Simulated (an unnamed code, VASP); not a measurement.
# Cross-check of CuF2 between VASP and the unnamed code

Aim: how closely do two programs agree when they are given the same cell, functional and k mesh? The cell is taken from a series of VASP runs on this material, whose earlier steps may have relaxed, scaled or displaced it; both programs get it as it stands. Other levels of theory on this material are compared in a session of their own.

Method: plane waves, with VASP 6.6.1 beside it; single point at PBEsol, DFT+U, in the unnamed code.

## 1. Starting point

Symmetry: P2_1/c, No. 14, monoclinic system. Conventional cell: a = 3.320 Å, b = 4.540 Å, c = 5.343 Å, α = 90.00°, β = 121.44°, γ = 90.00°. Nearest to Cu lie 6 F at 1.91 to 2.31 Å. F has 3 Cu at 1.91 to 2.31 Å nearest. Farther neighbours and most contacts between anions are not listed.

## 2. The unnamed code: single point, PBEsol, DFT+U

The unnamed code runs on its default PAW (the set named soft_2) files.

With cell and atoms fixed, the geometry can't cause a difference; cores, projectors, grids and the points listed under the comparison can.

The input, input.yaml:

```yaml
crystal:
  lattice:
    - [3.32, 0.0, 0.0]
    - [0.0, 4.54, 0.0]
    - [-2.7868682953, 0.0, 4.5589330534]
  atoms:
    - { symbol: Cu, position: [0.0, 0.5, 0.5], spin: 0.72 }
    - { symbol: Cu, position: [0.0, 0.0, 0.0], spin: -0.72 }
    - { symbol: F, position: [0.256, 0.2, 0.8] }
    - { symbol: F, position: [0.744, 0.7, 0.7] }
    - { symbol: F, position: [0.744, 0.8, 0.2] }
    - { symbol: F, position: [0.256, 0.3, 0.3] }
hamiltonian:
  xc: pbesol
  pseudopotentials: { kind: paw }
  hubbard: { sites: [{ species: Cu, l: d, u_eff: 4.0 }] }
magnetization:
  spin_polarized: true
kpoints:
  mp_grid: { grid: [8, 6, 6] }
scf:
  occupations: { method: gaussian, width: 0.03 }
  n_extra_bands: 7
output:
  forces: true
  stress: true
  eigenvalues: true
```

The run is started by

```console
dft run input.yaml --threads 4 --pin off --max-ram 9216MiB --backend cpu --events-out ev --progress --plain --runs-dir out
```

Numbers of over 12 decimals in the logs are rounded to 6 here.

The program printed:

```text
Cu: projections on atomic orbitals take those of the free atom [Ne] 3s2 3p6 3d10 4s1, of charge +0.00 (hamiltonian.pseudopotentials.projection_atoms); the dataset's partial waves leave at most 2.0e-6 of an orbital's norm unspanned inside its sphere
F: projections on atomic orbitals take those of the free atom [He] 2s2 2p5, of charge +0.00 (hamiltonian.pseudopotentials.projection_atoms); the dataset's partial waves leave at most 1.6e-8 of an orbital's norm unspanned inside its sphere
scf.n_extra_bands = 7 over 33 filled bands (N_el = 66.0): the run solves 40 bands
Engine: dft, aarch64-unknown-linux-gnu
Pseudopotentials: kind: paw
Pseudopotential: Cu, paw, valence charge 19, recommended cutoff 420 eV (normal), Cu.paw
Pseudopotential: F, paw, valence charge 7, recommended cutoff 420 eV (normal), F.paw
Functional definition: PBEsol
  exchange = pbesol_x
  correlation = pbesol_c
Crystal: 6 atoms, lattice volume = 68.716 Å³
Basis set: ecut = 420 eV, 1353 PW (Γ), exchange–correlation on 48×64×72 points (8 copies of the dense FFT grid, shifted against one another)
Bands: 40, of which v1, the nominal top of the filled ones, is band 33 counted from 1 (32 counted from 0)
Symmetry: 2 space group operations
Space group: P-1 (ITA 2), of the structure as read, at distance tolerance 4.1e-5 Å
Magnetic group: BNS 14.79 (UNI 86), of the structure as read, at distance tolerance 4.1e-5 Å
k-points: 148 of 288
Non-local potential: Cu, projectors of the file, l = 0: 3, l = 1: 2, l = 2: 3, l = 3: 1
Non-local potential: F, projectors of the file, l = 0: 2, l = 1: 2, l = 2: 1
PAW form: soft (Blöchl's): semilocal exchange-correlation on the pseudo side does not see the compensation charge
PAW frozen core: Cu, regenerated for the run's functional, and the local potential with it (the file was generated under x = pbe(κ = 0.804, μ = 0.219515), c = pbe(β = 0.066725))
PAW frozen core: F, regenerated for the run's functional, and the local potential with it (the file was generated under x = pbe(κ = 0.804, μ = 0.219515), c = pbe(β = 0.066725))
PAW one-centre angular grid: Cu, 590 points (default); XC on 64 Gauss nodes
PAW one-centre angular grid: F, 110 points (default); XC on 64 Gauss nodes
Initial density: superposition of atomic densities (chi_scale 0.1, normalization cell, long waves kept (reshape's long-wave potential 0.01 eV rms))
Starting moments: Σ|m| = 1.44 μB on 2 of 6 sites
Starting magnetic order: altermagnet, d-wave, bulk spin-momentum locking; spin-degenerate plane through Γ normal to [0 1 0] of the run's lattice
Initial wavefunctions: pseudopotential atomic-orbital guess
Functional: x = pbesol(κ = 0.804, μ = 0.123457), c = pbesol(β = 0.046)
SCF iter   1: F=—  HF=-16383.738837 eV  |F-HF|=—  |Δ(HF+E_count)|=         —  Δρ=1.51e-1 (↑1.51e-1 ↓1.51e-1)  dr2=4.05e1  dr2_m=2.11e0  M=0.000 μB ∫|m|=0.187 μB  β_m=0.30  ethr=3.10e-3  ⟨swp⟩=5.9  Hψ=44671  notcnv=0
preconditioner: auto → Kerker (q_TF=auto, 2.710 Å⁻¹)  [metal: Δε(μ)=0.006 eV  Ē_g=16.236 eV  σ=0.030 eV  W_gap=0.12  n_scr=22 (ndim 8)  ℏωp=31.7 eV  f_vac=0.126  D(μ)=6.75/eV (n_scr^D=88)]
spin=Collinear: Kerker preconditioning applied to the charge; magnetization (m = ρ↑ − ρ↓) channel mixes plain (no charge-response kernel on spin).
SCF iter   2: F=—  HF=-16375.120129 eV  |F-HF|=—  |Δ(HF+E_count)|=    8.62e0  Δρ=5.00e-2 (↑5.00e-2 ↓5.00e-2)  dr2=3.94e0  dr2_m=5.08e-1  M=0.000 μB ∫|m|=0.525 μB  β_m=0.30  ethr=3.10e-3  ⟨swp⟩=3.1  Hψ=26938  notcnv=0  defer=568
SCF iter   3: F=—  HF=-16374.312769 eV  |F-HF|=—  |Δ(HF+E_count)|=   8.07e-1  Δρ=2.36e-2 (↑2.36e-2 ↓2.36e-2)  dr2=5.93e-1  dr2_m=8.03e-2  M=-0.000 μB ∫|m|=0.830 μB  β_m=0.30  ethr=3.10e-3  ⟨swp⟩=3.0  Hψ=21750  notcnv=0  defer=582
SCF iter   4: F=—  HF=-16374.644041 eV  |F-HF|=—  |Δ(HF+E_count)|=   3.31e-1  Δρ=1.77e-2 (↑1.77e-2 ↓1.77e-2)  dr2=1.32e-1  dr2_m=1.28e-1  M=0.000 μB ∫|m|=1.176 μB  β_m=1.00  ethr=8.99e-4  ⟨swp⟩=2.9  Hψ=25746  notcnv=0  defer=586
SCF iter   5: F=—  HF=-16375.091465 eV  |F-HF|=—  |Δ(HF+E_count)|=   4.47e-1  Δρ=1.98e-2 (↑1.98e-2 ↓1.98e-2)  dr2=2.91e-1  dr2_m=1.32e-1  M=-0.000 μB ∫|m|=1.502 μB  β_m=1.00  ethr=2.00e-4  ⟨swp⟩=3.0  Hψ=23778  notcnv=0  defer=586
SCF iter   6: F=—  HF=-16375.289478 eV  |F-HF|=—  |Δ(HF+E_count)|=   1.98e-1  Δρ=1.30e-2 (↑1.30e-2 ↓1.30e-2)  dr2=2.02e-1  dr2_m=2.39e-2  M=0.000 μB ∫|m|=1.628 μB  β_m=1.00  ethr=2.00e-4  ⟨swp⟩=2.0  Hψ=15692  notcnv=0  defer=588
SCF iter   7: F=—  HF=-16375.483988 eV  |F-HF|=—  |Δ(HF+E_count)|=   1.95e-1  Δρ=1.09e-2 (↑1.09e-2 ↓1.09e-2)  dr2=1.88e-1  dr2_m=3.62e-3  M=0.000 μB ∫|m|=1.615 μB  β_m=0.30  ethr=2.00e-4  ⟨swp⟩=3.0  Hψ=23203  notcnv=0  defer=588
Mixer restart at iter 7: flushing history
spin-set hold released at iteration 7 (site moments contracting): the magnetisation degrees of freedom join the quasi-Newton model from the next iteration; the mixer history was flushed
SCF iter   8: F=—  HF=-16375.561125 eV  |F-HF|=—  |Δ(HF+E_count)|=   7.71e-2  Δρ=4.70e-3 (↑4.70e-3 ↓4.70e-3)  dr2=4.95e-3  dr2_m=9.92e-3  M=0.000 μB ∫|m|=1.697 μB  β_m=0.49  ethr=2.00e-4  ⟨swp⟩=2.9  Hψ=19957  notcnv=0  defer=580
SCF iter   9: F=—  HF=-16375.700290 eV  |F-HF|=—  |Δ(HF+E_count)|=   1.39e-1  Δρ=6.70e-3 (↑6.70e-3 ↓6.70e-3)  dr2=1.54e-2  dr2_m=2.21e-2  M=0.000 μB ∫|m|=1.757 μB  β_m=0.47  ethr=7.51e-6  ⟨swp⟩=2.0  Hψ=22491  notcnv=0  defer=580
SCF iter  10: F=—  HF=-16375.793417 eV  |F-HF|=—  |Δ(HF+E_count)|=   9.31e-2  Δρ=4.62e-3 (↑4.59e-3 ↓4.62e-3)  dr2=2.10e-2  dr2_m=6.16e-3  M=0.000 μB ∫|m|=1.813 μB  β_m=0.63  ethr=7.51e-6  ⟨swp⟩=2.0  Hψ=22524  notcnv=0  defer=580
SCF iter  11: F=—  HF=-16375.798247 eV  |F-HF|=—  |Δ(HF+E_count)|=   4.83e-3  Δρ=8.71e-4 (↑8.71e-4 ↓8.54e-4)  dr2=2.23e-3  dr2_m=1.08e-4  M=0.000 μB ∫|m|=1.830 μB  β_m=0.68  ethr=7.51e-6  ⟨swp⟩=2.0  Hψ=23825  notcnv=0  defer=580
SCF iter  12: F=—  HF=-16375.797865 eV  |F-HF|=—  |Δ(HF+E_count)|=   3.82e-4  Δρ=3.17e-4 (↑3.17e-4 ↓3.11e-4)  dr2=2.28e-4  dr2_m=1.16e-6  M=0.000 μB ∫|m|=1.825 μB  β_m=0.84  ethr=3.38e-6  ⟨swp⟩=2.1  Hψ=17080  notcnv=0  defer=580
SCF iter  13: F=—  HF=-16375.797954 eV  |F-HF|=—  |Δ(HF+E_count)|=   8.90e-5  Δρ=2.94e-4 (↑1.76e-4 ↓2.94e-4)  dr2=5.64e-5  dr2_m=1.26e-5  M=0.000 μB ∫|m|=1.824 μB  β_m=0.91  ethr=3.46e-7  ⟨swp⟩=2.0  Hψ=19400  notcnv=0  defer=580
SCF iter  14: F=—  HF=-16375.797972 eV  |F-HF|=—  |Δ(HF+E_count)|=   1.78e-5  Δρ=1.68e-4 (↑1.68e-4 ↓1.60e-4)  dr2=3.79e-5  dr2_m=1.33e-6  M=0.000 μB ∫|m|=1.823 μB  β_m=0.66  ethr=8.54e-8  ⟨swp⟩=2.0  Hψ=20900  notcnv=0  defer=580
SCF iter  15: F=—  HF=-16375.797956 eV  |F-HF|=—  |Δ(HF+E_count)|=   1.55e-5  Δρ=3.59e-5 (↑3.59e-5 ↓2.99e-5)  dr2=1.96e-6  dr2_m=1.72e-7  M=0.000 μB ∫|m|=1.823 μB  β_m=0.83  ethr=5.74e-8  ⟨swp⟩=2.0  Hψ=20890  notcnv=0  defer=580
SCF iter  16: F=—  HF=-16375.797958 eV  |F-HF|=—  |Δ(HF+E_count)|=   2.15e-6  Δρ=1.78e-5 (↑1.78e-5 ↓1.78e-5)  dr2=5.04e-7  dr2_m=6.48e-8  M=0.000 μB ∫|m|=1.823 μB  β_m=0.92  ethr=2.97e-9  ⟨swp⟩=2.0  Hψ=17476  notcnv=0  defer=580
SCF iter  17: F=—  HF=-16375.797959 eV  |F-HF|=—  |Δ(HF+E_count)|=   2.86e-7  Δρ=7.67e-6 (↑7.45e-6 ↓7.67e-6)  dr2=8.86e-8  dr2_m=2.01e-9  M=0.000 μB ∫|m|=1.823 μB  β_m=0.86  ethr=1.52e-10  ⟨swp⟩=8.9  Hψ=53258  notcnv=0
SCF iter  18: F=-16375.797959 eV  HF=-16375.797959 eV  |F-HF|=7.46e-8  |Δ(HF+E_count)|=   3.43e-8  Δρ=7.80e-6 (↑7.80e-6 ↓7.78e-6)  dr2=9.43e-8  dr2_m=6.42e-9  M=0.000 μB ∫|m|=1.823 μB  ethr=1.34e-10  ⟨swp⟩=5.0  Hψ=44981  notcnv=0
SCF 1 converged in 18 iterations: F = -16375.797959 eV  dr2 = 9.43e-8
  greatest PAW one-centre occupation: 1.000 electrons in one spin orbital (limit 2), on the Cu atom at site 0 (counted from 0), in its partial waves of l = 0
SCF converged after 18 iterations
Magnetization: 0.0000 μB (33.0000 up, 33.0000 down)
Absolute magnetization: 1.8015 μB (∫|ρ↑−ρ↓|, with the PAW one-centre terms)
Spin contamination: 0.9479 ħ² per cell (⟨S²⟩ above its minimum at these occupations)
Per-site moments (μB) at R_I (Å): [(0.732088, 0.786599), (-0.732089, 0.786599), (0.000853031, 0.786599), (-0.000852724, 0.786599), (0.000853031, 0.786599), (-0.000852724, 0.786599)]
Free energy (F): -16375.797959 eV
Harris-Foulkes:  -16375.797959 eV  (|F-HF|=7.46e-8)
Internal energy: -16375.797959 eV  (E = F + TS)
E sigma→0 (E₀):  -16375.797959 eV
Fermi energy:    5.901844 eV
--- Per-component energies (eV) ---
  E_band       = -1232.742152
  E_kinetic    = 1410.913355
  E_local      = -12616.545682  (includes V_loc(G=0)·N_el)
  E_nonlocal   = 1080.467288
  E_hartree    = 5353.507709
  E_xc         = -486.040566
  E_vxc        = -627.821151  (∫ρ·V_xc dr)
  E_hubbard    = 1.001531  (on-site DFT+U / exact-exchange correction)
  E_vhub       = -34.867769  (the Hubbard potential's part of the band-sum identity)
  E_paw        = -4022.848902  (= ΣΔE_a)
  E_vpaw       = -1151.883627  (= ΣTr[D̂ρ^β])
  E_aug_tail   = 0.008685  (compensation charges beyond the density's cutoff)
  E_ewald      = -7096.843550
  E_core_change = 0.582175  (= ΣΔE_core)
  E_smearing   = -0.000000  (= −TS)
  E_closure    = -0.000000  (closes the sum)
  Σ components = -16375.797959   (vs F -16375.797959, Δ=0.00e0)
--- Forces (eV/Å), atoms counted from 1 ---
  atom   1  Cu     0.00000000     0.00000000     0.00000000
  atom   2  Cu     0.00000000     0.00000000     0.00000000
  atom   3  F      0.03392170     0.13156115    -0.13592248
  atom   4  F     -0.03392172     0.13156126     0.13592268
  atom   5  F     -0.03392170    -0.13156115     0.13592248
  atom   6  F      0.03392172    -0.13156126    -0.13592268
  max |Σ_I F_I| component: 0.00e0 eV/Å
--- Stress (GPa, compression-positive) ---
        0.724778       0.000001       0.319830
        0.000002      -0.130712       0.000004
        0.319761       0.000004      -0.319881
  P = ⅓ Tr σ = 0.0914 GPa (0.914 kbar)
--- Band table (eV; the first three rows and the last of 296) ---
  k-point 0 ↑: bands = [... 29 lower, 3.7559, 3.8094, 4.6049, 4.9110, 7.3268, 9.2938, 14.6915, 14.8171, ... 3 higher]
  k-point 1 ↑: bands = [... 29 lower, 3.7193, 3.7600, 4.5539, 4.8663, 7.2926, 9.6829, 14.2424, 14.8531, ... 3 higher]
  k-point 2 ↑: bands = [... 29 lower, 3.6028, 4.0311, 4.4504, 4.7410, 7.2122, 10.6613, 13.1585, 15.2710, ... 3 higher]
  k-point 147 ↓: bands = [... 29 lower, 3.5613, 3.8469, 3.8850, 4.9743, 7.2047, 14.6621, 14.7694, 15.3500, ... 3 higher]
Occupation matrices written to <dir>
```

The job ended after 20 s (4 threads of Arm Neoverse V2, shared host; peak memory 1 GiB).

The run ends at a pressure of 0.09 GPa, with forces up to 0.19 eV/Å.

(Continued in part 2 of 2.)

[Lines on the potential files, build, host, timing and source positions are cut from VASP's logs without a mark.]

[Logs are printed without paths, hosts, clocks, repeated set-up lines and the standing remarks that a program may print on its own settings, such as how far it seeks lower states.]

[Hosts, paths, dates, database ids (printed as entryN), source tags and the programs' standing remarks are cut or masked in the printed files.]
